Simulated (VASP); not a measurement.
# ZnAg (Pm-3m) in VASP: single point with PBEsol

Aim: the single point of ZnAg with PBEsol.

Everything below comes from runs of VASP 6.6.1. Logs are shortened: lines on timing, memory, paths and dates and some standing lists are left out, and cuts for length are marked.

### 1 The cell of the first run

The structure is cubic, space group Pm-3m (No. 221). The conventional cell has a = 3.116 Å, b = 3.116 Å, c = 3.116 Å, α = 90.00°, β = 90.00°, γ = 90.00°. Within 3.6 Å of Zn (site symmetry m-3m) lie 8 Ag at 2.70 Å and 6 Zn at 3.12 Å. Within 3.6 Å of Ag (site symmetry m-3m) lie 8 Zn at 2.70 Å and 6 Ag at 3.12 Å.

### 2 Single point, PBEsol

The input, POSCAR:

```
ZnAg
1.0
    3.1163764201      0.0000000000      0.0000000000
    0.0000000000      3.1163764201      0.0000000000
    0.0000000000      0.0000000000      3.1163764201
Zn Ag
1 1
Direct
    0.5000000000      0.5000000000      0.5000000000
    0.0000000000      0.0000000000      0.0000000000
```

The input, INCAR.step1:

```
SYSTEM = ZnAg
  PREC = Accurate
  ENCUT = 520
  EDIFF = 1E-6
  ISMEAR = 0
  SIGMA = 0.1
  LREAL = .False.
  LASPH = .True.
  NELM = 80
  ALGO = Normal
  ISIF = 2
  LWAVE = .False.
  LCHARG = .True.
  LMAXMIX = 4
  GGA = PS
  NBANDS = 18
```

The input, KPOINTS.step1:

```
regular mesh
0
Gamma
  14 14 14
  0 0 0
```

The input, INCAR.step2:

```
SYSTEM = ZnAg
  PREC = Accurate
  ENCUT = 520
  EDIFF = 1E-6
  ISMEAR = -5
  SIGMA = 0.1
  LREAL = .False.
  LASPH = .True.
  NELM = 80
  ALGO = Normal
  ISIF = 2
  LWAVE = .False.
  LCHARG = .False.
  LMAXMIX = 4
  GGA = PS
  LORBIT = 11
  NEDOS = 2001
  ICHARG = 11
```

The input, KPOINTS.step2:

```
regular mesh
0
Gamma
  21 21 21
  0 0 0
```

Potentials or basis: VASP PAW PBE potentials, release 64 (Zn, Ag).

Run with:

```console
$ cat potpaw_PBE.64/Zn/POTCAR potpaw_PBE.64/Ag/POTCAR > POTCAR
$ cp INCAR.step1 INCAR
$ cp KPOINTS.step1 KPOINTS
$ mpirun -np 1 vasp_std > vasp.out
$ cp INCAR.step2 INCAR
$ cp KPOINTS.step2 KPOINTS
$ mpirun -np 1 vasp_std > vasp.out
```

OUTCAR:

```text
SYSTEM = ZnAg
   PREC = Accurate
   ENCUT = 520
   EDIFF = 1E-6
   ISMEAR = -5
   LREAL = .False.
   LASPH = .True.
   NELM = 80
   ISIF = 2
   GGA = PS
   LORBIT = 11
   ICHARG = 11

 ion  position               nearest neighbor table
   1  0.500  0.500  0.500-   2 2.70   2 2.70   2 2.70   2 2.70   2 2.70   2 2.70   2 2.70   2 2.70

   2  0.000  0.000  0.000-   1 2.70   1 2.70   1 2.70   1 2.70   1 2.70   1 2.70   1 2.70   1 2.70

  LATTYP: Found a simple cubic cell.
 ALAT       =     3.1163764201

  Lattice vectors:

 A1 = (   3.1163764201,   0.0000000000,   0.0000000000)
 A2 = (   0.0000000000,   3.1163764201,   0.0000000000)
 A3 = (   0.0000000000,   0.0000000000,   3.1163764201)

Analysis of symmetry for initial positions (statically):
=====================================================================
 Subroutine PRICEL returns:
 Original cell was already a primitive cell.

 Routine SETGRP: Setting up the symmetry group for a
 simple cubic supercell.

 Subroutine GETGRP returns: Found 48 space group operations
 (whereof 48 operations were pure point group operations)
 out of a pool of 48 trial point group operations.

The static configuration has the point symmetry O_h .

Analysis of symmetry for dynamics (positions and initial velocities):
=====================================================================
 Subroutine PRICEL returns:
 Original cell was already a primitive cell.

 Routine SETGRP: Setting up the symmetry group for a
 simple cubic supercell.

 Subroutine GETGRP returns: Found 48 space group operations
 (whereof 48 operations were pure point group operations)
 out of a pool of 48 trial point group operations.

The dynamic configuration has the point symmetry O_h .

 Subroutine INISYM returns: Found 48 space group operations
 (whereof 48 operations are pure point group operations),
 and found     1 'primitive' translations

----------------------------------------------------------------------------------------

                                     Primitive cell

  volume of cell :      30.2656

  direct lattice vectors                    reciprocal lattice vectors
     3.116376420  0.000000000  0.000000000     0.320885498  0.000000000  0.000000000
     0.000000000  3.116376420  0.000000000     0.000000000  0.320885498  0.000000000
     0.000000000  0.000000000  3.116376420     0.000000000  0.000000000  0.320885498

  length of vectors
     3.116376420  3.116376420  3.116376420     0.320885498  0.320885498  0.320885498

  position of ions in fractional coordinates (direct lattice)
     0.500000000  0.500000000  0.500000000
     0.000000000  0.000000000  0.000000000

  ion indices of the primitive-cell ions
   primitive index   ion index
                 1           1
                 2           2

----------------------------------------------------------------------------------------

 KPOINTS: regular mesh

Automatic generation of k-mesh.
 Grid dimensions read from file:
 generate k-points for:   21   21   21

 Generating k-lattice:

  Cartesian coordinates                     Fractional coordinates (reciprocal lattice)
     0.015280262  0.000000000  0.000000000     0.047619048  0.000000000  0.000000000
     0.000000000  0.015280262  0.000000000     0.000000000  0.047619048  0.000000000
     0.000000000  0.000000000  0.015280262     0.000000000  0.000000000  0.047619048

  Length of vectors
     0.015280262  0.015280262  0.015280262

  Shift w.r.t. Gamma in fractional coordinates (k-lattice)
     0.000000000  0.000000000  0.000000000

 TETIRR: Found   4601 inequivalent tetrahedra from    55566

 Subroutine IBZKPT returns following result:
 ===========================================

 Found    286 irreducible k-points:

 Following reciprocal coordinates:
            Coordinates               Weight
  0.000000  0.000000  0.000000      1.000000
  0.047619  0.000000  0.000000      6.000000
  0.095238  0.000000  0.000000      6.000000
  0.142857  0.000000  0.000000      6.000000
  0.190476  0.000000  0.000000      6.000000
  0.238095  0.000000  0.000000      6.000000
[... 16 lines left out ...]
  0.142857  0.095238  0.000000     24.000000
  0.190476  0.095238  0.000000     24.000000
 [... further k-points ...]
   k-points           NKPTS =    286   k-points in BZ     NKDIM =    286   number of bands    NBANDS=     15
   number of dos      NEDOS =   2001   number of ions     NIONS =      2
   total plane-waves  NPLWV =  13824
   dimension x,y,z NGX =    24 NGY =   24 NGZ =   24
   dimension x,y,z NGXF=    48 NGYF=   48 NGZF=   48
   ions per type =               1   1
   NGX,Y,Z   is equivalent  to a cutoff of  12.80, 12.80, 12.80 a.u.
   NGXF,Y,Z  is equivalent  to a cutoff of  25.61, 25.61, 25.61 a.u.
 SYSTEM =  ZnAg
   PREC   = accura    normal or accurate (medium, high low for compatibility)
   ISTART =      0    job   : 0-new  1-cont  2-samecut
   ICHARG =     11    charge: 1-file 2-atom 10-const
   ISPIN  =      1    spin polarized calculation?
   LNONCOLLINEAR =      F non collinear calculations
   LSORBIT =      F    spin-orbit coupling
   LASPH  =      T    aspherical Exc in radial PAW
   ENCUT  =  520.0 eV  38.22 Ry    6.18 a.u.   5.79  5.79  5.79*2*pi/ulx,y,z
   NELM   =     80;   NELMIN=  2; NELMDL=  0     # of ELM steps
   EDIFF  = 0.1E-05   stopping-criterion for ELM
   LREAL  =      F    real-space projection
   EDIFFG = 0.1E-04   stopping-criterion for IOM
   NSW    =      0    number of steps for IOM
   IBRION =     -1    ionic relax: 0-MD 1-quasi-New 2-CG
   NFREE  =      0    steps in history (QN), initial steepest desc. (CG)
   ISIF   =      2    stress and relaxation
   ISYM   =      2    0-nonsym 1-usesym 2-fastsym
   POTIM  = 0.5000    time-step for ionic-motion
   TEBEG  =    0.0;   TEEND  =   0.0 temperature during run
   PSTRESS=    0.0 pullay stress
   NELECT =      23.0000    total number of electrons
   NUPDOWN=      -1.0000    fix difference up-down
   EMIN   =  10.00;   EMAX   =-10.00  energy-range for DOS
   EFERMI =   0.00;   METHOD = LEGACY
   ISMEAR =    -5;   SIGMA  =   0.10  broadening in eV -4-tet -1-fermi 0-gaus
   EFERMI_NEDOS =   21; number of points for ismear=-14 and -15
   IALGO  =     38    algorithm
   IMIX   =      4    mixing-type and parameters
     AMIX     =   0.40;   BMIX     =  1.00
     AMIX_MAG =   1.60;   BMIX_MAG =  1.00
  volume/ion in A,a.u.               =      15.13       102.12
  Fermi-wavevector in a.u.,A,eV,Ry     =   1.493944  2.823144 30.366400  2.231867
  Thomas-Fermi vector in A             =   2.606280
   LORBIT       =     11    0 simple, 1 ext, 2 COOP (PROOUT), +10 PAW based schemes
   GGA     = PS    functional components
   LHFCALC =     F    Hartree Fock is set to
   AEXX    =    0.0000 exact exchange contribution
   IVDW    =     0    specifies the selected vdW correction
   LEPSILON=     F    determine dielectric tensor
   LRPA    =     F    only Hartree local field effects (RPA)
 non-spin polarized calculation
 Fermi weights with tetrahedron method with Bloechl corrections
  energy-cutoff  :      520.00
  volume of cell :       30.27
 maximum number of plane-waves:       840
 NGX is ok and might be reduce to    24

 number of electron      22.9999972 magnetization

 Free energy of the ion-electron system (eV)
  ---------------------------------------------------
  ext. energy  EPLUGINS =         0.00000000
  ---------------------------------------------------
  free energy    TOTEN  =        -5.02022000 eV

  energy without entropy =       -5.02022000  energy(sigma->0) =       -5.02022000

 E-fermi :   6.6077     XC(G=0): -12.4585

 val. band max:        6.6403482087   @ k =   0.4762   0.3810   0.3333
 cond. band min:       6.6131916695   @ k =   0.3333   0.2381   0.0000
 fundamental gap:     -0.0271565392
 Fermi energy:         6.6076554747

 k-point     1 :       0.0000    0.0000    0.0000
  band No.  band energies     occupation
      1      -3.1826      2.00000
      2      -1.4419      2.00000
      3      -1.4419      2.00000
      4      -0.7712      2.00000
      5      -0.7712      2.00000
      6      -0.7712      2.00000
      7       1.0340      2.00000
      8       1.0340      2.00000
      9       2.2254      2.00000
     10       2.2254      2.00000
     11       2.2254      2.00000
     12      12.0012      0.00000
     13      12.0012      0.00000
     14      12.0012      0.00000
     15      17.3932      0.00000

 k-point     2 :       0.0476    0.0000    0.0000
  band No.  band energies     occupation
      1      -3.1439      2.00000
      2      -1.4338      2.00000
      3      -1.4306      2.00000
      4      -0.7718      2.00000
      5      -0.7718      2.00000
      6      -0.7679      2.00000
      7       1.0279      2.00000
      8       1.0429      2.00000
      9       2.2033      2.00000
     10       2.2033      2.00000
     11       2.2221      2.00000
     12      11.6638      0.00000
     13      12.0678      0.00000
     14      12.0678      0.00000
     15      17.5171      0.00000

 k-point     3 :       0.0952    0.0000    0.0000
  band No.  band energies     occupation
      1      -3.0286      2.00000
      2      -1.4098      2.00000
      3      -1.3975      2.00000
      4      -0.7736      2.00000
      5      -0.7736      2.00000
      6      -0.7581      2.00000
      7       1.0097      2.00000
      8       1.0689      2.00000
      9       2.1400      2.00000
     10       2.1400      2.00000
     11       2.2124      2.00000
     12      10.8466      0.00000
     13      12.2647      0.00000
     14      12.2647      0.00000
     15      17.6150      0.00000
[... 343 lines left out ...]
 k-point    23 :       0.1429    0.0952    0.0000
  band No.  band energies     occupation
      1      -2.6935      2.00000
      2      -1.3387      2.00000
      3      -1.3082      2.00000
      4      -0.8085      2.00000
      5      -0.7773      2.00000
      6      -0.7121      2.00000
      7       1.0041      2.00000
      8       1.1129      2.00000
      9       1.9585      2.00000
     10       1.9813      2.00000
     11       2.1903      2.00000
     12      10.0456      0.00000
     13      11.3653      0.00000
     14      12.8251      0.00000
     15      17.8052      0.00000

 k-point    24 :       0.1905    0.0952    0.0000
  band No.  band energies     occupation
      1      -2.4429      2.00000
      2      -1.2923      2.00000
      3      -1.2414      2.00000
      4      -0.8171      2.00000
      5      -0.7771      2.00000
      6      -0.6959      2.00000
      7       0.9747      2.00000
      8       1.1672      2.00000
      9       1.8435      2.00000
     10       1.8807      2.00000
     11       2.1719      2.00000
     12       8.9590      0.00000
     13      11.7439      0.00000
     14      13.2410      0.00000
     15      17.8229      0.00000

 [... further k-points ...]
[... 5 lines left out ...]
  --------------------------------------------------------------------------------------
  -------------------------------------------------------------------------------------
  Total        0.0952491      0.0952491      0.0952491      0.0000000      0.0000000      0.0000000
  in kB        5.0422218      5.0422218      5.0422218      0.0000000      0.0000000      0.0000000
  external PRESSURE =       5.0422218 kB  Pullay stress =       0.0000000 kB

 VOLUME and BASIS-vectors are now :
 -----------------------------------------------------------------------------
  energy-cutoff  :      520.00
  volume of cell :       30.27
      direct lattice vectors                 reciprocal lattice vectors
     3.116376420  0.000000000  0.000000000     0.320885498  0.000000000  0.000000000
     0.000000000  3.116376420  0.000000000     0.000000000  0.320885498  0.000000000
     0.000000000  0.000000000  3.116376420     0.000000000  0.000000000  0.320885498

 POSITION                                       TOTAL-FORCE (eV/Angst)
 -----------------------------------------------------------------------------------
      1.55819      1.55819      1.55819         0.000000      0.000000      0.000000
      0.00000      0.00000      0.00000         0.000000      0.000000      0.000000
 -----------------------------------------------------------------------------------
    total drift:                                0.000000      0.000000     -0.000000

  FREE ENERGIE OF THE ION-ELECTRON SYSTEM (eV)
  ---------------------------------------------------
  free  energy   TOTEN  =        -5.0202200033 eV

  energy  without entropy=       -5.0202200033  energy(sigma->0) =       -5.02022000

 total charge

# of ion       s       p       d       tot
------------------------------------------
    1        0.562   0.459   9.746  10.767
    2        0.448   0.401   9.108   9.957
--------------------------------------------------
tot          1.010   0.860  18.854  20.724
```

It took 43 s on 1 thread of Intel Xeon Platinum 8488C (Sapphire Rapids), shared host; peak memory 0.26 GiB.

Results:

| Property | Result |
| --- | --- |
| Valence electrons inside the program's atomic spheres | Zn 10.77; Ag 9.96 |

Caveat: the PAW data sets were made with another functional, which shifts forces and pressure a little.
